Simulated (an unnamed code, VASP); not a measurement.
# HfS2: VASP beside the unnamed code, part 3 of 3

Wanted: the spread between two codes on one cell, functional and k mesh. The cell is taken from a series of runs on this material, whose earlier steps may have relaxed, scaled, displaced or heated it; both programs get it as it stands.

VASP 6.6.1 and the unnamed code.

So far: Starting point; the unnamed code: zone-centre phonons, PBE; VASP: zone-centre phonons, PBE.

## 3. VASP: zone-centre phonons, PBE (continued)

Level of this step: PBE; plane waves and PAW (Hf_pv, S) (VASP).

Numbers of over 12 decimals in the logs are rounded to 6 here.

Parts of OUTCAR (step 3):

```text
ion  position               nearest neighbor table
   1  0.000  0.000  0.000-   2 2.56   3 2.56   3 2.56   2 2.56   2 2.56   3 2.56
   2  0.667  0.333  0.789-   1 2.56   1 2.56   1 2.56
   3  0.333  0.667  0.211-   1 2.56   1 2.56   1 2.56

  LATTYP: Found a hexagonal cell.
 ALAT       =     3.6519607104
 C/A-ratio  =     1.8795923618

 Subroutine GETGRP returns: Found 12 space group operations
 (whereof 12 operations were pure point group operations)

The static configuration has the point symmetry D_3d.

 Found     43 irreducible k-points:

   k-points           NKPTS =     43   k-points in BZ     NKDIM =     43   number of bands    NBANDS=     17

   dimension x,y,z NGX =    28 NGY =   28 NGZ =   50
   dimension x,y,z NGXF=    56 NGYF=   56 NGZF=  100

   ENCUT  =  500.0 eV  36.75 Ry    6.06 a.u.   6.66  6.66 12.52*2*pi/ulx,y,z

   NELECT =      22.0000    total number of electrons

 k-points in reciprocal lattice and weights: Automatic mesh
   0.00000000  0.00000000  0.00000000       0.003
   0.11111111 -0.00000000  0.00000000       0.019
   0.22222222 -0.00000000  0.00000000       0.019
   0.33333333  0.00000000  0.00000000       0.019
   0.44444444 -0.00000000  0.00000000       0.019
   0.11111111  0.11111111  0.00000000       0.019
   0.22222222  0.11111111  0.00000000       0.037
   0.33333333  0.11111111  0.00000000       0.037
   0.44444444  0.11111111  0.00000000       0.019
[...]
0.33333333  0.22222222  0.50000000       0.037
   0.33333333  0.33333333  0.50000000       0.006

 average (electrostatic) potential at core
       1 -40.8204       2 -88.6420       3 -88.6420

  Total       -0.2703647     -0.2703647     -0.2162506      0.0000000     -0.0000000      0.0000000
  in kB       -5.4637142     -5.4637142     -4.3701391      0.0000000     -0.0000000      0.0000000
  external PRESSURE =      -5.0991892 kB  Pullay stress =       0.0000000 kB

  energy-cutoff  :      500.00
  volume of cell :       79.28
      direct lattice vectors                 reciprocal lattice vectors
     3.651960710  0.000000000  0.000000000     0.273825509  0.158093231  0.000000000
    -1.825980355  3.162690749  0.000000000     0.000000000  0.316186463  0.000000000
     0.000000000  0.000000000  6.864197457     0.000000000  0.000000000  0.145683455

 POSITION                                       TOTAL-FORCE (eV/Angst)
 -----------------------------------------------------------------------------------
      0.00000      0.00000      0.00000        -0.000000      0.000000      0.000000
      1.82598      1.05423      5.41769         0.000000     -0.000000      0.066963
     -0.00000      2.10846      1.44651        -0.000000      0.000000     -0.066963
 -----------------------------------------------------------------------------------
    total drift:                                0.000000      0.000000      0.000000

 MACROSCOPIC STATIC DIELECTRIC TENSOR (including local field effects in DFT)
 ------------------------------------------------------
           8.892182     0.000000     0.000000
           0.000000     8.892182    -0.000000
           0.000000     0.000000     3.227780
 ------------------------------------------------------

 PIEZOELECTRIC TENSOR (including local field effects)  for field in x, y, z        (C/m^2)
          XX          YY          ZZ          XY          YZ          ZX
  --------------------------------------------------------------------------------
  x     0.00000     0.00000     0.00000     0.00000     0.00000     0.00000
  y     0.00000     0.00000     0.00000     0.00000     0.00000     0.00000
  z     0.00000     0.00000     0.00000     0.00000     0.00000     0.00000

 BORN EFFECTIVE CHARGES (including local field effects) (in |e|, cummulative output)
 ---------------------------------------------------------------------------------
 ion    1
    1     6.80480     0.00000     0.00000
    2     0.00000     6.80480    -0.00000
    3     0.00000     0.00000     1.31868
 ion    2
    1    -3.40240     0.00000     0.00000
    2     0.00000    -3.40240    -0.00000
    3     0.00000     0.00000    -0.65934
 ion    3
    1    -3.40240     0.00000     0.00000
    2     0.00000    -3.40240    -0.00000
    3     0.00000     0.00000    -0.65934

 Eigenvectors and eigenvalues of the dynamical matrix
 ----------------------------------------------------

   1 f  =    9.419628 THz    59.185270 2PiTHz  314.204979 cm-1    38.956435 meV
             X         Y         Z           dx          dy          dz
      0.000000  0.000000  0.000000     0.000000   -0.000000   -0.000000
      1.825980  1.054230  5.417688     0.000000   -0.000000   -0.707107
     -0.000000  2.108460  1.446510    -0.000000    0.000000    0.707107

   2 f  =    9.052771 THz    56.880236 2PiTHz  301.967925 cm-1    37.439234 meV
             X         Y         Z           dx          dy          dz
      0.000000  0.000000  0.000000     0.000000   -0.000000    0.514131
      1.825980  1.054230  5.417688     0.000000   -0.000000   -0.606494
     -0.000000  2.108460  1.446510    -0.000000    0.000000   -0.606494

   3 f  =    7.470121 THz    46.936152 2PiTHz  249.176400 cm-1    30.893922 meV
             X         Y         Z           dx          dy          dz
      0.000000  0.000000  0.000000     0.000000   -0.000000    0.000000
      1.825980  1.054230  5.417688    -0.707107   -0.000003   -0.000000
     -0.000000  2.108460  1.446510     0.707107    0.000003    0.000000

   4 f  =    7.470121 THz    46.936152 2PiTHz  249.176400 cm-1    30.893922 meV
             X         Y         Z           dx          dy          dz
      0.000000  0.000000  0.000000    -0.000000    0.000000   -0.000000
      1.825980  1.054230  5.417688     0.000003   -0.707107   -0.000000
     -0.000000  2.108460  1.446510    -0.000003    0.707107    0.000000

   5 f  =    4.155298 THz    26.108508 2PiTHz  138.605825 cm-1    17.184924 meV
             X         Y         Z           dx          dy          dz
      0.000000  0.000000  0.000000    -0.511866    0.000000   -0.000000
      1.825980  1.054230  5.417688     0.607451   -0.000000    0.000000
     -0.000000  2.108460  1.446510     0.607451   -0.000000   -0.000000

   6 f  =    4.155298 THz    26.108508 2PiTHz  138.605825 cm-1    17.184924 meV
             X         Y         Z           dx          dy          dz
      0.000000  0.000000  0.000000     0.000000    0.511866    0.000000
      1.825980  1.054230  5.417688    -0.000000   -0.607451    0.000000
     -0.000000  2.108460  1.446510    -0.000000   -0.607451    0.000000

   7 f/i=    0.000019 THz     0.000119 2PiTHz    0.000632 cm-1     0.000078 meV
             X         Y         Z           dx          dy          dz
      0.000000  0.000000  0.000000    -0.000000   -0.000000    0.857712
      1.825980  1.054230  5.417688    -0.000000   -0.000000    0.363546
     -0.000000  2.108460  1.446510    -0.000000   -0.000000    0.363546

   8 f/i=    0.010954 THz     0.068823 2PiTHz    0.365371 cm-1     0.045300 meV
             X         Y         Z           dx          dy          dz
      0.000000  0.000000  0.000000    -0.456035   -0.728028   -0.000000
      1.825980  1.054230  5.417688    -0.192138   -0.306735   -0.000000
     -0.000000  2.108460  1.446510    -0.192138   -0.306735   -0.000000

   9 f/i=    0.010954 THz     0.068823 2PiTHz    0.365371 cm-1     0.045300 meV
             X         Y         Z           dx          dy          dz
      0.000000  0.000000  0.000000    -0.728028    0.456035    0.000000
      1.825980  1.054230  5.417688    -0.306735    0.192138    0.000000
     -0.000000  2.108460  1.446510    -0.306735    0.192138    0.000000

 MACROSCOPIC STATIC DIELECTRIC TENSOR IONIC CONTRIBUTION
 ------------------------------------------------------
          31.860486    -0.000000    -0.000000
          -0.000000    31.860486    -0.000000
          -0.000000    -0.000000     0.250870
 ------------------------------------------------------

 ELASTIC MODULI CONTR FROM IONIC RELAXATION (kBar)
 Direction    XX          YY          ZZ          XY          YZ          ZX
 --------------------------------------------------------------------------------
 XX        -376.2044   -262.9757   -560.1805      0.0000    191.9804     -0.0000
 YY        -262.9757   -376.2044   -560.1805      0.0000   -191.9804     -0.0000
 ZZ        -560.1805   -560.1805   -981.8900      0.0000      0.0000     -0.0000
 XY           0.0000      0.0000      0.0000    -56.6143     -0.0000    176.3240
 YZ         191.9804   -191.9804      0.0000     -0.0000   -651.0091      0.0000
 ZX          -0.0000     -0.0000     -0.0000    176.3240      0.0000   -549.1567
 --------------------------------------------------------------------------------

 PIEZOELECTRIC TENSOR IONIC CONTR  for field in x, y, z        (C/m^2)
          XX          YY          ZZ          XY          YZ          ZX
  --------------------------------------------------------------------------------
  x     0.00000     0.00000     0.00000    -0.00000    -0.00000     0.00000
  y     0.00000    -0.00000    -0.00000    -0.00000    -0.00000     0.00000
  z    -0.00000    -0.00000    -0.00000     0.00000    -0.00000    -0.00000
```

Energies printed during the response cycles are not total energies of the cell. The dielectric response converges more slowly with the mesh than energies do, so tensor and charges may still move on a finer one. Harder data sets than Hf_pv exist (the GW ones), and pressures, volumes and forces can shift noticeably with them.

## 4. Comparison

Known differences besides the potentials themselves: fixed occupations in the unnamed code, narrow Gaussian smearing in VASP; VASP's response is taken on the typed mesh, the unnamed code refines its own for the field response alone; the data sets hold 38 valence electrons in the unnamed code (on its PAW soft_1 files) and 22 in VASP; the cutoff is 420 eV in the unnamed code and 500 eV in VASP. Total energies have different zeros and are not compared.

Both answers:

| quantity | unnamed code | VASP | difference |
| --- | --- | --- | --- |
| ε∞ xx | 8.66 | 8.89 | -2.62 % |
| ε∞ yy | 8.66 | 8.89 | -2.62 % |
| ε∞ zz | 3.23 | 3.23 | +0.12 % |
| Born charge of Hf1 (mean of the diagonal) (e) | 4.91 | 4.98 | -0.07 |
| Born charge of S2 (mean of the diagonal) (e) | -2.46 | -2.49 | +0.03 |
| optical mode 1 to 2 (cm⁻¹) | 141.1 | 138.6 | +1.81 % |
| optical mode 3 to 4 (cm⁻¹) | 250.0 | 249.2 | +0.31 % |
| optical mode 5 (cm⁻¹) | 301.6 | 302.0 | -0.11 % |
| optical mode 6 (cm⁻¹) | 314.3 | 314.2 | +0.02 % |

Modes are paired by rising frequency, not by their patterns, so a pair may set unlike modes beside each other; they are those without the splitting of longitudinal modes.

## 5. Summary of results

```
r.m.s. difference of the optical zone-centre modes, each program's sorted by frequency (zone-centre phonons, PBE) : 1.5 cm⁻¹
difference in ε∞ xx (zone-centre phonons, PBE)                                                                    : -2.6 %
```

What this shows: The r.m.s. difference of the optical zone-centre modes, each program's sorted by frequency is 1.5 cm⁻¹ (zone-centre phonons, PBE). The data sets hold unlike numbers of valence electrons (38 in the unnamed code and 22 in VASP), so part of the differences may come from the potentials. Among the rows given in per cent, the largest difference of the zone-centre phonons, PBE pair is in ε∞ xx, -2.6 %. Such differences can come from data sets, numerical settings and the points named under the comparisons, not from the functional's error against experiment.

Run times and hardware (PBE, HfS2, 3 atoms, k-mesh 9×9×4), on shared hosts:

| program | run | cutoff | hardware | wall time |
| --- | --- | --- | --- | --- |
| VASP | DFPT phonons and dielectric response | 500 eV | 2 MPI ranks of Intel Xeon at 2.60GHz (Ice Lake) | not given |
| unnamed code | DFPT phonons | 420 eV | 4 threads of AMD EPYC (Zen 3) | 2.4 min |

[Lines on the potential files, build, host, timing and source positions are cut from VASP's logs without a mark.]

[Logs are printed without paths, hosts, clocks, repeated set-up lines and the standing remarks that a program may print on its own settings, such as how far it seeks lower states.]

[Hosts, paths, dates, database ids (printed as entryN), source tags and the programs' standing remarks are cut or masked in the printed files.]

[VASP runs that did not converge can be left out without a line of their own.]
